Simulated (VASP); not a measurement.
# Ta2O5 (P2/m) in VASP: notebook, part 2 of 2

VASP 6.6.1.

### 3 Single point, r2SCAN (strain -0.0750 x Voigt [0, 0, 0, 0, 1, 0])

Contents of POSCAR:

```
Ta2O5
1.0
    3.6656528721      0.0000000000     -0.1374619827
    0.0000000000      3.8573466781      0.0000000000
   -0.2421070399      0.0000000000      6.4561877307
Ta O
2 5
Direct
    0.5000000000      0.0000000000      0.5000000000
    0.0000000000      0.0000000000      0.0000000000
    0.5000000000      0.5000000000      0.5000000000
    0.0000000000      0.0000000000      0.6796671575
    0.0000000000      0.5000000000      0.0000000000
    0.5000000000      0.0000000000      0.0000000000
    0.0000000000      0.0000000000      0.3203328425
```

Contents of INCAR.step1:

```
SYSTEM = Ta2O5
PREC = Accurate
ENCUT = 520
ISMEAR = 0
SIGMA = 0.05
LREAL = .False.
LASPH = .True.
NELM = 100
NBANDS = 35
GGA = PE
ALGO = Normal
EDIFF = 1E-4
LWAVE = .True.
LCHARG = .False.
```

Contents of INCAR.step2:

```
SYSTEM = Ta2O5
PREC = Accurate
ENCUT = 520
EDIFF = 1E-7
ISMEAR = 0
SIGMA = 0.05
LREAL = .False.
LASPH = .True.
NELM = 100
ALGO = Normal
ISIF = 2
LWAVE = .False.
LCHARG = .False.
METAGGA = R2SCAN
LMIXTAU = .True.
NBANDS = 35
ISTART = 1
```

Contents of KPOINTS:

```
Automatic mesh
0
Gamma
  8 8 4
  0 0 0
```

Potentials or basis: VASP PAW PBE potentials, release 64 (Ta_pv, O).

Command:

```
> cat potpaw_PBE.64/Ta_pv/POTCAR potpaw_PBE.64/O/POTCAR > POTCAR
> cp INCAR.step1 INCAR
> mpirun -np 1 vasp_std > vasp.out
> cp INCAR.step2 INCAR
> mpirun -np 1 vasp_std > vasp.out
```

OUTCAR:

```text
SYSTEM = Ta2O5
   PREC = Accurate
   ENCUT = 520
   EDIFF = 1E-7
   ISMEAR = 0
   LREAL = .False.
   LASPH = .True.
   NELM = 100
   ISIF = 2
   METAGGA = R2SCAN
   ISTART = 1

 ion  position               nearest neighbor table
   1  0.500  0.000  0.500-   3 1.93   3 1.93   4 2.10   7 2.10   4 2.24   7 2.24   2 3.59   2 3.59

   2  0.000  0.000  0.000-   6 1.83   6 1.83   5 1.93   5 1.93   4 2.07   7 2.07   1 3.59   1 3.59

   3  0.500  0.500  0.500-   1 1.93   1 1.93
   4  0.000  0.000  0.680-   2 2.07   1 2.10   1 2.24
   5  0.000  0.500  0.000-   2 1.93   2 1.93
   6  0.500  0.000  0.000-   2 1.83   2 1.83
   7  0.000  0.000  0.320-   2 2.07   1 2.10   1 2.24

  LATTYP: Found a simple monoclinic cell.
 ALAT       =     3.6682293788
 B/A-ratio  =     1.0515554726
 C/A-ratio  =     1.7612654433
 COS(beta)  =    -0.0748946794

  Lattice vectors:

 A1 = (   3.6656528721,   0.0000000000,  -0.1374619827)
 A2 = (   0.0000000000,   3.8573466781,   0.0000000000)
 A3 = (  -0.2421070399,   0.0000000000,   6.4561877307)

Analysis of symmetry for initial positions (statically):
=====================================================================
 Subroutine PRICEL returns:
 Original cell was already a primitive cell.

 Routine SETGRP: Setting up the symmetry group for a
 simple monoclinic supercell.

 Subroutine GETGRP returns: Found  4 space group operations
 (whereof  4 operations were pure point group operations)
 out of a pool of  4 trial point group operations.

The static configuration has the point symmetry C_2h.

Analysis of symmetry for dynamics (positions and initial velocities):
=====================================================================
 Subroutine PRICEL returns:
 Original cell was already a primitive cell.

 Routine SETGRP: Setting up the symmetry group for a
 simple monoclinic supercell.
[... 130 lines left out ...]
   ISMEAR =     0;   SIGMA  =   0.05  broadening in eV -4-tet -1-fermi 0-gaus
   EFERMI_NEDOS =   21; number of points for ismear=-14 and -15
   IALGO  =     38    algorithm
   IMIX   =      4    mixing-type and parameters
     AMIX     =   0.40;   BMIX     =  1.00
     AMIX_MAG =   1.60;   BMIX_MAG =  1.00
  volume/ion in A,a.u.               =      13.02        87.88
  Fermi-wavevector in a.u.,A,eV,Ry     =   1.357712  2.565703 25.080728  1.843381
  Thomas-Fermi vector in A             =   2.484607
   LORBIT       =      0    0 simple, 1 ext, 2 COOP (PROOUT), +10 PAW based schemes
   METAGGA = R2SCAN    functional components
   LHFCALC =     F    Hartree Fock is set to
   AEXX    =    0.0000 exact exchange contribution
   IVDW    =     0    specifies the selected vdW correction
   LEPSILON=     F    determine dielectric tensor
   LRPA    =     F    only Hartree local field effects (RPA)
 non-spin polarized calculation
 Gauss-broadening in eV      SIGMA  =   0.05
  energy-cutoff  :      520.00
  volume of cell :       91.16
 maximum number of plane-waves:      2479
   NGX = 13   NGY = 15   NGZ = 23

 number of electron      52.0000004 magnetization

 Free energy of the ion-electron system (eV)
  ---------------------------------------------------
  ext. energy  EPLUGINS =         0.00000000
  ---------------------------------------------------
  free energy    TOTEN  =      -146.15712530 eV

  energy without entropy =     -146.15712530  energy(sigma->0) =     -146.15712530

 E-fermi :   2.3212     XC(G=0): -11.1224

 val. band max:        2.0686683608   @ k =   0.5000   0.5000   0.5000
 cond. band min:       2.6967894366   @ k =   0.5000   0.0000  -0.0000
 fundamental gap:      0.6281210757
 Fermi energy:         2.3212123150

 k-point     1 :       0.0000    0.0000    0.0000
  band No.  band energies     occupation
      1     -35.9050      2.00000
      2     -35.5909      2.00000
      3     -35.4688      2.00000
      4     -33.5992      2.00000
      5     -33.4634      2.00000
      6     -33.2341      2.00000
[... 901 lines left out ...]
     34      10.2148      0.00000
     35      10.5839      0.00000

 [... further k-points ...]
[... 5 lines left out ...]
  --------------------------------------------------------------------------------------
  -------------------------------------------------------------------------------------
  Total        1.5207198      0.9451272      0.8265017      0.0000000      0.0000000      2.8827204
  in kB       26.7272812     16.6110021     14.5261104      0.0000000      0.0000000     50.6650065
  external PRESSURE =      19.2881313 kB  Pullay stress =       0.0000000 kB

 VOLUME and BASIS-vectors are now :
 -----------------------------------------------------------------------------
  energy-cutoff  :      520.00
  volume of cell :       91.16
      direct lattice vectors                 reciprocal lattice vectors
     3.665652872  0.000000000 -0.137461983     0.273186869  0.000000000  0.010244508
     0.000000000  3.857346678  0.000000000     0.000000000  0.259245560  0.000000000
    -0.242107040  0.000000000  6.456187731     0.005816561  0.000000000  0.155108289

 POSITION                                       TOTAL-FORCE (eV/Angst)
 -----------------------------------------------------------------------------------
      1.71177      0.00000      3.15936         0.000000      0.000000      0.000000
      0.00000      0.00000      0.00000        -0.000000      0.000000      0.000000
      1.71177      1.92867      3.15936         0.000000      0.000000      0.000000
     -0.16455      0.00000      4.38806        -0.333756      0.000000      0.023337
      0.00000      1.92867      0.00000         0.000000      0.000000      0.000000
      1.83283      0.00000     -0.06873         0.000000      0.000000      0.000000
     -0.07755      0.00000      2.06813         0.333756     -0.000000     -0.023337
 -----------------------------------------------------------------------------------
    total drift:                               -0.000000      0.000000      0.000000

  FREE ENERGIE OF THE ION-ELECTRON SYSTEM (eV)
  ---------------------------------------------------
  free  energy   TOTEN  =      -146.1571253002 eV

  energy  without entropy=     -146.1571253002  energy(sigma->0) =     -146.15712530
```

OUTCAR.step1:

```text
SYSTEM = Ta2O5
   PREC = Accurate
   ENCUT = 520
   ISMEAR = 0
   LREAL = .False.
   LASPH = .True.
[... 1157 lines left out ...]
      0.00000      1.92867      0.00000        -0.000000      0.000000      0.000000
      1.83283      0.00000     -0.06873         0.000000      0.000000      0.000000
     -0.07755      0.00000      2.06813         0.264768      0.000000      0.013259
 -----------------------------------------------------------------------------------
    total drift:                               -0.000000      0.000000      0.000000

  FREE ENERGIE OF THE ION-ELECTRON SYSTEM (eV)
  ---------------------------------------------------
  free  energy   TOTEN  =       -65.9400296241 eV

  energy  without entropy=      -65.9400295882  energy(sigma->0) =      -65.94002961
```

OSZICAR.step1:

```text
N       E                     dE             d eps       ncg     rms          rms(c)
DAV:   1     0.461160342408E+03    0.46116E+03   -0.29172E+04  6308   0.148E+03
DAV:   2    -0.503367138144E+02   -0.51150E+03   -0.49618E+03  7757   0.417E+02
DAV:   3    -0.818111001424E+02   -0.31474E+02   -0.31312E+02  7522   0.106E+02
DAV:   4    -0.821933553858E+02   -0.38226E+00   -0.38172E+00  7677   0.129E+01
DAV:   5    -0.821983617138E+02   -0.50063E-02   -0.50049E-02  7458   0.142E+00    0.491E+01
DAV:   6    -0.664894574632E+02    0.15709E+02   -0.67718E+01  7294   0.513E+01    0.182E+01
DAV:   7    -0.660970012892E+02    0.39246E+00   -0.40293E+00  7474   0.122E+01    0.121E+01
DAV:   8    -0.659739859675E+02    0.12302E+00   -0.68429E-01  7232   0.627E+00    0.205E+00
DAV:   9    -0.659427175487E+02    0.31268E-01   -0.87000E-02  7054   0.203E+00    0.683E-01
DAV:  10    -0.659395370693E+02    0.31805E-02   -0.14545E-02  7393   0.772E-01    0.332E-01
DAV:  11    -0.659399814157E+02   -0.44435E-03   -0.17354E-03  7445   0.265E-01    0.108E-01
DAV:  12    -0.659400296241E+02   -0.48208E-04   -0.15810E-04  5248   0.106E-01
   1 F= -.65940030E+02 E0= -.65940030E+02  d E =-.359207E-07
```

Run time: 7.2 min. Hardware: 1 thread of Intel Xeon 6975P-C (Granite Rapids), shared host; peak memory 0.35 GiB.

Results:

```yaml
Free_energy: -146.1571 eV
Pressure: 1.9 GPa
Largest_force: 0.335 eV/Å
Band_gap_on_the_k_mesh: 0.63 eV (least direct gap 0.96 eV)
```

Forces in eV/Å, atoms in the order of the input:
```
Ta   0.000  0.000  0.000
Ta   0.000  0.000  0.000
O    0.000  0.000  0.000
O   -0.334  0.000  0.023
O    0.000  0.000  0.000
O    0.000  0.000  0.000
O    0.334  0.000 -0.023
```

Stress tensor (GPa, compression positive):
```
2.67 0.00 5.07
0.00 1.66 0.00
5.07 0.00 1.45
```

Caveat: the cell differs from its parent crystal (strain -0.0750 x Voigt [0, 0, 0, 0, 1, 0]); the PAW data sets were made with another functional, which shifts forces and pressure a little; spin-orbit coupling is left out, which moves the levels of the heavy elements. A k mesh can miss the band edges.

### 4 Single point, r2SCAN (strain +0.0562 x Voigt [0, 0, 0, 0, 1, 0])

Edit POSCAR of step 3 so:

```diff
@@ -2,5 +2,5 @@
 1.0
-    3.6656528721      0.0000000000     -0.1374619827
+    3.6656528721      0.0000000000      0.1030048457
     0.0000000000      3.8573466781      0.0000000000
-   -0.2421070399      0.0000000000      6.4561877307
+    0.1814188752      0.0000000000      6.4561877307
 Ta O
```

Contents of INCAR.step1:

```
SYSTEM = Ta2O5
ALGO = Normal
EDIFF = 1E-4
ENCUT = 520
GGA = PE
ISMEAR = 0
LASPH = .TRUE.
LCHARG = .FALSE.
LREAL = .FALSE.
LWAVE = .TRUE.
NBANDS = 35
NELM = 60
PREC = Accurate
SIGMA = 0.05
```

Contents of INCAR.step2:

```
SYSTEM = Ta2O5
ALGO = Normal
EDIFF = 1E-6
ENCUT = 520
ISIF = 2
ISMEAR = 0
ISTART = 1
LASPH = .TRUE.
LCHARG = .FALSE.
LMIXTAU = .TRUE.
LREAL = .FALSE.
LWAVE = .FALSE.
METAGGA = R2SCAN
NBANDS = 35
NELM = 60
PREC = Accurate
SIGMA = 0.05
```

Contents of KPOINTS:

```
k-points
0
G
  8 8 4
  0 0 0
```

Command:

```
> cat potpaw_PBE.64/Ta_pv/POTCAR potpaw_PBE.64/O/POTCAR > POTCAR
> cp INCAR.step1 INCAR
> mpirun -np 1 vasp_std > vasp.out
> cp INCAR.step2 INCAR
> mpirun -np 1 vasp_std > vasp.out
```

It took 7.5 min on 1 thread of Intel Xeon 6975P-C (Granite Rapids), shared host; peak memory 0.36 GiB.

It converged, with:

| Item | Value |
| --- | --- |
| Free energy | -146.2050 eV |
| Pressure | 1.6 GPa |
| Largest force | 0.262 eV/Å |
| Band gap on the k mesh | 0.62 eV (least direct gap 0.93 eV) |

Forces in eV/Å, atoms in the order of the input:
```
Ta   0.000  0.000  0.000
Ta   0.000  0.000  0.000
O    0.000  0.000  0.000
O    0.262  0.000  0.003
O    0.000  0.000  0.000
O    0.000  0.000  0.000
O   -0.262  0.000 -0.003
```

Stress tensor (GPa, compression positive):
```
 2.21  0.00 -3.75
 0.00  1.60  0.00
-3.75  0.00  1.08
```

Levels at points of the mesh, in eV from the valence-band top:
```csv
k point,band 22,band 23,band 24,band 25,band 26,band 27,band 28,band 29,band 30,band 31
"(0.00, 0.00, 0.00)",-2.02,-1.70,-1.07,-0.93,-0.76,0.71,1.22,1.60,2.58,2.80
"(0.50, 0.00, 0.00)",-2.61,-2.15,-1.70,-1.36,-1.31,0.62,0.85,2.74,3.60,3.74
"(0.00, 0.50, 0.00)",-2.66,-2.56,-1.78,-1.50,-0.93,0.97,2.66,4.23,4.38,5.81
"(0.50, 0.50, 0.00)",-2.59,-2.35,-1.67,-1.08,0.00,0.93,3.66,3.89,4.80,6.36
"(0.00, 0.00, 0.50)",-2.33,-2.13,-1.42,-0.95,-0.76,1.23,1.41,1.86,2.79,3.13
"(0.50, 0.00, 0.50)",-2.61,-2.30,-1.63,-1.33,-1.20,0.65,1.18,1.93,3.32,4.26
"(0.00, 0.50, 0.50)",-2.69,-2.67,-1.81,-1.72,-1.58,1.64,3.18,4.24,4.38,5.94
"(0.50, 0.50, 0.50)",-3.62,-3.33,-2.47,-0.99,0.00,1.27,3.42,3.91,4.74,6.34
```

Caveat: the cell differs from its parent crystal (strain +0.0562 x Voigt [0, 0, 0, 0, 1, 0]); the PAW data sets were made with another functional, which shifts forces and pressure a little; spin-orbit coupling is left out, which moves the levels of the heavy elements.

### 5 The runs side by side

| cell | gap on the mesh (eV) | pressure (GPa) | largest force (eV/Å) |
| --- | --- | --- | --- |
| a = 3.666, b = 3.857, c = 6.457 Å, angles 90.0, 87.9, 90.0°, 7 atoms | 0.61 | 1.4 | 0.18 |
| a = 3.668, b = 3.857, c = 6.461 Å, angles 90.0, 94.3, 90.0°, 7 atoms | 0.63 | 1.9 | 0.33 |
| a = 3.667, b = 3.857, c = 6.459 Å, angles 90.0, 86.8, 90.0°, 7 atoms | 0.62 | 1.6 | 0.26 |

Alike in all rows: task single point; level r2SCAN; potentials or basis VASP PAW PBE potentials, release 64 (Ta_pv, O); no spin polarisation; k mesh 8 × 8 × 4; cutoff (eV) 520; smearing gaussian 0.05 eV.

Caveats: the PAW data sets were made with another functional, which shifts forces and pressure a little; spin-orbit coupling is left out, which moves the levels of the heavy elements.

Absolute energies hang on the potentials; compare differences alone.
